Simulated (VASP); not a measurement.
# Rb3Na (Pm-3m) in VASP: further runs, part 2 of 2

VASP 6.6.1.

## (3) Single point, PBEsol (strained)

File INCAR:

```
SYSTEM = Rb3Na
PREC     = Accurate       ! precision mode
ENCUT    = 520            ! plane-wave cutoff, eV
EDIFF    = 1E-6           ! SCF threshold, eV
ISMEAR   = 0              ! smearing method
SIGMA    = 0.1            ! smearing width, eV
LREAL    = .FALSE.        ! projectors in reciprocal space
LASPH    = .TRUE.         ! aspherical terms in the spheres
NELM     = 100            ! most SCF steps
ALGO     = Normal         ! electronic algorithm
ISIF     = 2              ! what is computed and relaxed
LWAVE    = .FALSE.        ! write WAVECAR
LCHARG   = .FALSE.        ! write CHGCAR
GGA      = PS             ! functional
NBANDS   = 25             ! bands
```

File KPOINTS:

```
Automatic mesh
0
G
  6 6 6
  0 0 0
```

File POSCAR:

```
Rb3Na
1.0
    6.6518874366      0.0000000000      0.0000000000
    0.0000000000      6.6518874366      0.0000000000
    0.0000000000      0.0000000000      6.6518874366
Rb Na
3 1
Direct
    0.0000000000      0.5000000000      0.5000000000
    0.5000000000      0.0000000000      0.5000000000
    0.5000000000      0.5000000000      0.0000000000
    0.0000000000      0.0000000000      0.0000000000
```

Potentials or basis: VASP PAW PBE potentials, release 64 (Rb_sv, Na_pv).

Command:

```
$ cat potpaw_PBE.64/Rb_sv/POTCAR potpaw_PBE.64/Na_pv/POTCAR > POTCAR
$ mpirun -np 1 vasp_std > vasp.out
```

OUTCAR:

```text
SYSTEM = Rb3Na
   PREC = Accurate
   ENCUT = 520
   EDIFF = 1E-6
   ISMEAR = 0
   LREAL = .FALSE.
   LASPH = .TRUE.
   NELM = 100
   ISIF = 2
   GGA = PS

 ion  position               nearest neighbor table
   1  0.000  0.500  0.500-   2 4.70   3 4.70   3 4.70   2 4.70   2 4.70   3 4.70   3 4.70   2 4.70

   2  0.500  0.000  0.500-   1 4.70   3 4.70   3 4.70   1 4.70   3 4.70   3 4.70   1 4.70   1 4.70

   3  0.500  0.500  0.000-   1 4.70   2 4.70   1 4.70   2 4.70   2 4.70   2 4.70   1 4.70   1 4.70

   4  0.000  0.000  0.000-

  LATTYP: Found a simple cubic cell.
 ALAT       =     6.6518874366

  Lattice vectors:

 A1 = (   6.6518874366,   0.0000000000,   0.0000000000)
 A2 = (   0.0000000000,   6.6518874366,   0.0000000000)
 A3 = (   0.0000000000,   0.0000000000,   6.6518874366)

Analysis of symmetry for initial positions (statically):
=====================================================================
 Subroutine PRICEL returns:
 Original cell was already a primitive cell.

 Routine SETGRP: Setting up the symmetry group for a
[... 165 lines left out ...]

  energy without entropy =       -4.35544275  energy(sigma->0) =       -4.36261285

 E-fermi :   0.0554     XC(G=0):  -5.7972

 val. band max:        0.0309460141   @ k =   0.5000   0.5000   0.1667
 cond. band min:       0.0740803085   @ k =   0.3333   0.3333   0.1667
 fundamental gap:      0.0431342944
 Fermi energy:         0.0554395720

 k-point     1 :       0.0000    0.0000    0.0000
  band No.  band energies     occupation
      1     -28.7090      2.00000
      2     -28.6986      2.00000
      3     -28.6986      2.00000
      4     -25.0137      2.00000
      5     -25.0137      2.00000
      6     -25.0137      2.00000
[... 549 lines left out ...]
     24       3.7594      0.00000
     25       3.7600      0.00000

------------------------ aborting loop because EDIFF is reached ----------------------------------------

  FORCE on cell =-STRESS in cart. coord.  units (eV):
  Direction    XX          YY          ZZ          XY          YZ          ZX
  --------------------------------------------------------------------------------------
  -------------------------------------------------------------------------------------
  Total       -0.1270980     -0.1270980     -0.1270980      0.0000000      0.0000000     -0.0000000
  in kB       -0.6918541     -0.6918541     -0.6918541      0.0000000      0.0000000     -0.0000000
  external PRESSURE =      -0.6918541 kB  Pullay stress =       0.0000000 kB

 VOLUME and BASIS-vectors are now :
 -----------------------------------------------------------------------------
  energy-cutoff  :      520.00
  volume of cell :      294.33
      direct lattice vectors                 reciprocal lattice vectors
     6.651887437  0.000000000  0.000000000     0.150333272  0.000000000  0.000000000
     0.000000000  6.651887437  0.000000000     0.000000000  0.150333272  0.000000000
     0.000000000  0.000000000  6.651887437     0.000000000  0.000000000  0.150333272

 POSITION                                       TOTAL-FORCE (eV/Angst)
 -----------------------------------------------------------------------------------
      0.00000      3.32594      3.32594         0.000000      0.000000      0.000000
      3.32594      0.00000      3.32594         0.000000      0.000000      0.000000
      3.32594      3.32594      0.00000         0.000000      0.000000      0.000000
      0.00000      0.00000      0.00000         0.000000      0.000000      0.000000
 -----------------------------------------------------------------------------------
    total drift:                                0.000000     -0.000000      0.000000

  FREE ENERGIE OF THE ION-ELECTRON SYSTEM (eV)
  ---------------------------------------------------
  free  energy   TOTEN  =        -4.3697829444 eV

  energy  without entropy=       -4.3554427482  energy(sigma->0) =       -4.36261285
```

Run time: 41 s. Hardware: 1 thread of Intel Xeon 6975P-C (Granite Rapids), shared host; peak memory 0.37 GiB.

Results:

- Free energy: -4.3698 eV
- Pressure: -0.1 GPa
- Band gap on the k mesh: zero (bands 17 and 18 overlap by 0.71 eV)

Levels at points of the mesh, in eV from the Fermi level:
| k point | band 15 | band 16 | band 17 | band 18 | band 19 | band 20 |
| --- | --- | --- | --- | --- | --- | --- |
| (0.00, 0.00, 0.00) | -12.80 | -2.20 | 0.31 | 1.08 | 1.08 | 1.55 |
| (0.50, 0.00, 0.00) | -12.81 | -1.25 | -1.17 | 1.07 | 1.48 | 1.48 |
| (0.50, 0.50, 0.00) | -12.79 | -0.56 | -0.29 | -0.29 | -0.11 | 1.63 |
| (0.50, 0.50, 0.50) | -12.79 | -0.34 | 0.42 | 0.42 | 0.42 | 0.70 |

Caveat: the cell differs from its parent crystal (strained); the PAW data sets were made with another functional, which shifts forces and pressure a little.
